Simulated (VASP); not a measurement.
# ZnAg (P4mm) in VASP: single point with r2SCAN

Aim: the single point of ZnAg with r2SCAN.

Everything below comes from runs of VASP 6.6.1. Logs are shortened: lines on timing, memory, paths and dates and some standing lists are left out, and cuts for length are marked.

## Step 1: The cell of the first run

It takes space group P4mm (No. 99, tetragonal). Conventional cell: a = 3.156 Å, b = 3.156 Å, c = 3.156 Å, α = 90.00°, β = 90.00°, γ = 90.00°. Zn (site symmetry 4mm) has 8 Ag at 2.63 to 2.85 Å and 6 Zn at 3.16 Å within 3.5 Å. Within 3.5 Å of Ag (site symmetry 4mm) lie 8 Zn at 2.63 to 2.85 Å and 6 Ag at 3.16 Å.

## Step 2: Single point, r2SCAN (all Ag atoms moved +0.188 Å, as atom 2 along Cartesian [0 0 1])

Input file POSCAR:

```
ZnAg
1.0
    3.1560000000      0.0000000000      0.0000000000
    0.0000000000      3.1560000000      0.0000000000
    0.0000000000      0.0000000000      3.1560000000
Zn Ag
1 1
Direct
    0.5000000000      0.5000000000      0.5000000000
    0.0000000000      0.0000000000      0.0594106464
```

Input file INCAR.step1:

```
SYSTEM = ZnAg
PREC = Accurate ; ENCUT = 520
ISMEAR = 0 ; SIGMA = 0.15
LREAL = .FALSE. ; LASPH = .TRUE.
NELM = 60 ; NBANDS = 18
GGA = PE ; ALGO = Normal
EDIFF = 1E-4 ; LWAVE = .TRUE.
LCHARG = .FALSE.
```

Input file INCAR.step2:

```
SYSTEM = ZnAg
PREC = Accurate ; ENCUT = 520
EDIFF = 1E-6 ; ISMEAR = 0
SIGMA = 0.15 ; LREAL = .FALSE.
LASPH = .TRUE. ; NELM = 60
ALGO = Normal ; ISIF = 2
LWAVE = .FALSE. ; LCHARG = .FALSE.
METAGGA = R2SCAN ; LMIXTAU = .TRUE.
NBANDS = 18 ; ISTART = 1
```

Input file KPOINTS:

```
Automatic mesh
0
G
  16 16 16
  0 0 0
```

Potentials or basis: VASP PAW PBE potentials, release 64 (Zn, Ag).

Command:

```console
$ cat potpaw_PBE.64/Zn/POTCAR potpaw_PBE.64/Ag/POTCAR > POTCAR
$ cp INCAR.step1 INCAR
$ mpirun -np 1 vasp_std > vasp.out
$ cp INCAR.step2 INCAR
$ mpirun -np 1 vasp_std > vasp.out
```

OUTCAR:

```text
SYSTEM = ZnAg
   PREC = Accurate
   ENCUT = 520
   EDIFF = 1E-6
   ISMEAR = 0
   LREAL = .FALSE.
   LASPH = .TRUE.
   NELM = 60
   ISIF = 2
   METAGGA = R2SCAN
   ISTART = 1

 ion  position               nearest neighbor table
   1  0.500  0.500  0.500-   2 2.63   2 2.63   2 2.63   2 2.63   2 2.85   2 2.85   2 2.85   2 2.85

   2  0.000  0.000  0.059-   1 2.63   1 2.63   1 2.63   1 2.63   1 2.85   1 2.85   1 2.85   1 2.85

  LATTYP: Found a simple cubic cell.
 ALAT       =     3.1560000000

  Lattice vectors:

 A1 = (   3.1560000000,   0.0000000000,   0.0000000000)
 A2 = (   0.0000000000,   3.1560000000,   0.0000000000)
 A3 = (   0.0000000000,   0.0000000000,   3.1560000000)

Analysis of symmetry for initial positions (statically):
=====================================================================
 Subroutine PRICEL returns:
 Original cell was already a primitive cell.

 Routine SETGRP: Setting up the symmetry group for a
 simple cubic supercell.

 Subroutine GETGRP returns: Found  8 space group operations
 (whereof  8 operations were pure point group operations)
 out of a pool of 48 trial point group operations.

The static configuration has the point symmetry C_4v.

Analysis of symmetry for dynamics (positions and initial velocities):
=====================================================================
 Subroutine PRICEL returns:
 Original cell was already a primitive cell.

 Routine SETGRP: Setting up the symmetry group for a
 simple cubic supercell.

 Subroutine GETGRP returns: Found  8 space group operations
 (whereof  8 operations were pure point group operations)
 out of a pool of 48 trial point group operations.

The dynamic configuration has the point symmetry C_4v.

 Subroutine INISYM returns: Found  8 space group operations
 (whereof  8 operations are pure point group operations),
 and found     1 'primitive' translations

----------------------------------------------------------------------------------------

                                     Primitive cell

  volume of cell :      31.4348

  direct lattice vectors                    reciprocal lattice vectors
     3.156000000  0.000000000  0.000000000     0.316856781  0.000000000  0.000000000
     0.000000000  3.156000000  0.000000000     0.000000000  0.316856781  0.000000000
     0.000000000  0.000000000  3.156000000     0.000000000  0.000000000  0.316856781

  length of vectors
     3.156000000  3.156000000  3.156000000     0.316856781  0.316856781  0.316856781

  position of ions in fractional coordinates (direct lattice)
     0.500000000  0.500000000  0.500000000
     0.000000000  0.000000000  0.059410646

  ion indices of the primitive-cell ions
   primitive index   ion index
                 1           1
                 2           2

----------------------------------------------------------------------------------------

 KPOINTS: Automatic mesh

Automatic generation of k-mesh.
 Grid dimensions read from file:
 generate k-points for:   16   16   16

 Generating k-lattice:

  Cartesian coordinates                     Fractional coordinates (reciprocal lattice)
     0.019803549  0.000000000  0.000000000     0.062500000  0.000000000  0.000000000
     0.000000000  0.019803549  0.000000000     0.000000000  0.062500000  0.000000000
     0.000000000  0.000000000  0.019803549     0.000000000  0.000000000  0.062500000

  Length of vectors
     0.019803549  0.019803549  0.019803549

  Shift w.r.t. Gamma in fractional coordinates (k-lattice)
     0.000000000  0.000000000  0.000000000

 Subroutine IBZKPT returns following result:
 ===========================================

 Found    405 irreducible k-points:

 Following reciprocal coordinates:
            Coordinates               Weight
  0.000000  0.000000  0.000000      1.000000
  0.062500  0.000000  0.000000      4.000000
  0.000000  0.000000  0.062500      2.000000
  0.125000  0.000000  0.000000      4.000000
  0.000000  0.000000  0.125000      2.000000
  0.187500  0.000000  0.000000      4.000000
[... 16 lines left out ...]
  0.187500  0.062500  0.000000      8.000000
  0.000000  0.187500  0.062500      8.000000
 [... further k-points ...]
   k-points           NKPTS =    405   k-points in BZ     NKDIM =    405   number of bands    NBANDS=     18
   number of dos      NEDOS =    301   number of ions     NIONS =      2
   total plane-waves  NPLWV =  13824
   dimension x,y,z NGX =    24 NGY =   24 NGZ =   24
   dimension x,y,z NGXF=    48 NGYF=   48 NGZF=   48
   ions per type =               1   1
   NGX,Y,Z   is equivalent  to a cutoff of  12.64, 12.64, 12.64 a.u.
   NGXF,Y,Z  is equivalent  to a cutoff of  25.28, 25.28, 25.28 a.u.
 SYSTEM =  ZnAg
   PREC   = accura    normal or accurate (medium, high low for compatibility)
   ISTART =      1    job   : 0-new  1-cont  2-samecut
   ICHARG =      0    charge: 1-file 2-atom 10-const
   ISPIN  =      1    spin polarized calculation?
   LNONCOLLINEAR =      F non collinear calculations
   LSORBIT =      F    spin-orbit coupling
   LASPH  =      T    aspherical Exc in radial PAW
   ENCUT  =  520.0 eV  38.22 Ry    6.18 a.u.   5.87  5.87  5.87*2*pi/ulx,y,z
   NELM   =     60;   NELMIN=  2; NELMDL=  0     # of ELM steps
   EDIFF  = 0.1E-05   stopping-criterion for ELM
   LREAL  =      F    real-space projection
[... 7 lines left out ...]
   TEBEG  =    0.0;   TEEND  =   0.0 temperature during run
   PSTRESS=    0.0 pullay stress
   NELECT =      23.0000    total number of electrons
   NUPDOWN=      -1.0000    fix difference up-down
   EMIN   =  10.00;   EMAX   =-10.00  energy-range for DOS
   EFERMI =   0.00;   METHOD = LEGACY
   ISMEAR =     0;   SIGMA  =   0.15  broadening in eV -4-tet -1-fermi 0-gaus
   EFERMI_NEDOS =   21; number of points for ismear=-14 and -15
   IALGO  =     38    algorithm
   IMIX   =      4    mixing-type and parameters
     AMIX     =   0.40;   BMIX     =  1.00
     AMIX_MAG =   1.60;   BMIX_MAG =  1.00
  volume/ion in A,a.u.               =      15.72       106.07
  Fermi-wavevector in a.u.,A,eV,Ry     =   1.475187  2.787699 29.608687  2.176177
  Thomas-Fermi vector in A             =   2.589867
   LORBIT       =      0    0 simple, 1 ext, 2 COOP (PROOUT), +10 PAW based schemes
   METAGGA = R2SCAN    functional components
   LHFCALC =     F    Hartree Fock is set to
   AEXX    =    0.0000 exact exchange contribution
   IVDW    =     0    specifies the selected vdW correction
   LEPSILON=     F    determine dielectric tensor
   LRPA    =     F    only Hartree local field effects (RPA)
 non-spin polarized calculation
 Gauss-broadening in eV      SIGMA  =   0.15
  energy-cutoff  :      520.00
  volume of cell :       31.43
 maximum number of plane-waves:       876
 NGX is ok and might be reduce to    24
   NGX = 11   NGY = 11   NGZ = 11

 number of electron      23.0000016 magnetization

 Free energy of the ion-electron system (eV)
  ---------------------------------------------------
  ext. energy  EPLUGINS =         0.00000000
  ---------------------------------------------------
  free energy    TOTEN  =       -30.26076451 eV

  energy without entropy =      -30.25414128  energy(sigma->0) =      -30.25745290

 E-fermi :   6.2590     XC(G=0): -13.0583

 val. band max:        6.2569430955   @ k =   0.3125   0.5000   0.3750
 cond. band min:       6.2603886700   @ k =   0.5000   0.3750   0.3125
 fundamental gap:      0.0034455745
 Fermi energy:         6.2590408276

 k-point     1 :       0.0000    0.0000    0.0000
  band No.  band energies     occupation
      1      -3.5450      2.00000
      2      -2.0660      2.00000
      3      -2.0130      2.00000
      4      -1.4464      2.00000
      5      -1.4079      2.00000
      6      -1.4079      2.00000
[... 10 lines left out ...]
     17      17.6117      0.00000
     18      26.4312      0.00000

 k-point     2 :       0.0625    0.0000    0.0000
  band No.  band energies     occupation
      1      -3.4775      2.00000
      2      -2.0493      2.00000
      3      -2.0008      2.00000
      4      -1.4479      2.00000
      5      -1.4092      2.00000
      6      -1.4042      2.00000
[... 10 lines left out ...]
     17      18.2095      0.00000
     18      26.0769      0.00000

 k-point     3 :       0.0000    0.0000    0.0625
  band No.  band energies     occupation
      1      -3.4784      2.00000
      2      -2.0539      2.00000
      3      -1.9957      2.00000
      4      -1.4415      2.00000
      5      -1.4095      2.00000
      6      -1.4095      2.00000
[... 10 lines left out ...]
     17      18.0009      0.00000
     18      26.1319      0.00000

 k-point     4 :       0.1250    0.0000    0.0000
  band No.  band energies     occupation
      1      -3.2773      2.00000
      2      -2.0046      2.00000
      3      -1.9623      2.00000
      4      -1.4518      2.00000
      5      -1.4129      2.00000
      6      -1.3936      2.00000
[... 10 lines left out ...]
     17      19.7871      0.00000
     18      25.3071      0.00000

 k-point     5 :       0.0000    0.0000    0.1250
  band No.  band energies     occupation
      1      -3.2811      2.00000
      2      -2.0191      2.00000
      3      -1.9456      2.00000
      4      -1.4277      2.00000
      5      -1.4137      2.00000
      6      -1.4137      2.00000
[... 10 lines left out ...]
     17      19.6010      0.00000
     18      25.3424      0.00000

 k-point     6 :       0.1875    0.0000    0.0000
  band No.  band energies     occupation
      1      -2.9531      2.00000
      2      -1.9466      2.00000
      3      -1.8913      2.00000
      4      -1.4571      2.00000
      5      -1.4190      2.00000
      6      -1.3781      2.00000
[... 307 lines left out ...]
 k-point    21 :       0.0000    0.1250    0.0625
  band No.  band energies     occupation
      1      -3.2134      2.00000
      2      -1.9942      2.00000
      3      -1.9454      2.00000
      4      -1.4582      2.00000
      5      -1.4139      2.00000
      6      -1.3876      2.00000
[... 10 lines left out ...]
     17      19.8116      0.00000
     18      24.4993      0.00000

 k-point    22 :       0.0625    0.0000    0.1250
  band No.  band energies     occupation
      1      -3.2162      2.00000
      2      -2.0041      2.00000
      3      -1.9339      2.00000
      4      -1.4473      2.00000
      5      -1.4143      2.00000
      6      -1.3954      2.00000
[... 10 lines left out ...]
     17      19.6215      0.00000
     18      24.4820      0.00000

 k-point    23 :       0.1875    0.0625    0.0000
  band No.  band energies     occupation
      1      -2.8928      2.00000
      2      -1.9299      2.00000
      3      -1.8821      2.00000
      4      -1.4584      2.00000
      5      -1.4317      2.00000
      6      -1.3696      2.00000
[... 10 lines left out ...]
     17      21.7873      0.00000
     18      23.1771      0.00000

 k-point    24 :       0.0000    0.1875    0.0625
  band No.  band energies     occupation
      1      -2.8936      2.00000
      2      -1.9375      2.00000
      3      -1.8758      2.00000
      4      -1.4682      2.00000
      5      -1.4183      2.00000
      6      -1.3717      2.00000
[... 10 lines left out ...]
     17      21.7650      0.00000
     18      23.3265      0.00000

 [... further k-points ...]

------------------------ aborting loop because EDIFF is reached ----------------------------------------

  FORCE on cell =-STRESS in cart. coord.  units (eV):
  Direction    XX          YY          ZZ          XY          YZ          ZX
  --------------------------------------------------------------------------------------
  -------------------------------------------------------------------------------------
  Total        0.1164502      0.1164502     -0.1440226      0.0000000     -0.0000000      0.0000000
  in kB        5.9352607      5.9352607     -7.3405782      0.0000000     -0.0000000      0.0000000
  external PRESSURE =       1.5099811 kB  Pullay stress =       0.0000000 kB

 VOLUME and BASIS-vectors are now :
 -----------------------------------------------------------------------------
  energy-cutoff  :      520.00
  volume of cell :       31.43
      direct lattice vectors                 reciprocal lattice vectors
     3.156000000  0.000000000  0.000000000     0.316856781  0.000000000  0.000000000
     0.000000000  3.156000000  0.000000000     0.000000000  0.316856781  0.000000000
     0.000000000  0.000000000  3.156000000     0.000000000  0.000000000  0.316856781

 POSITION                                       TOTAL-FORCE (eV/Angst)
 -----------------------------------------------------------------------------------
      1.57800      1.57800      1.57800         0.000000     -0.000000      0.638888
      0.00000      0.00000      0.18750        -0.000000      0.000000     -0.638888
 -----------------------------------------------------------------------------------
    total drift:                                0.000000      0.000000     -0.001549

  FREE ENERGIE OF THE ION-ELECTRON SYSTEM (eV)
  ---------------------------------------------------
  free  energy   TOTEN  =       -30.2607645111 eV

  energy  without entropy=      -30.2541412822  energy(sigma->0) =      -30.25745290
```

It took 5 min on 1 thread of Intel Xeon Platinum 8259CL at 2.50GHz (Skylake/Cascade Lake), shared host; peak memory 0.35 GiB.

What came out:

```yaml
Free_energy: -30.2608 eV
Pressure: 0.2 GPa
Largest_force: 0.639 eV/Å
Band_gap_on_the_k_mesh: zero (an odd number of electrons rules out a gap without spin polarisation)
```

Forces on the atoms (eV/Å):
```
Zn   0.000  0.000  0.639
Ag   0.000  0.000 -0.639
```

Stress tensor (GPa, compression positive):
```
 0.59  0.00  0.00
 0.00  0.59  0.00
 0.00  0.00 -0.73
```

Caveat: the cell differs from its parent crystal (all Ag atoms moved +0.188 Å, as atom 2 along Cartesian [0 0 1]); the PAW data sets were made with another functional, which shifts forces and pressure a little.
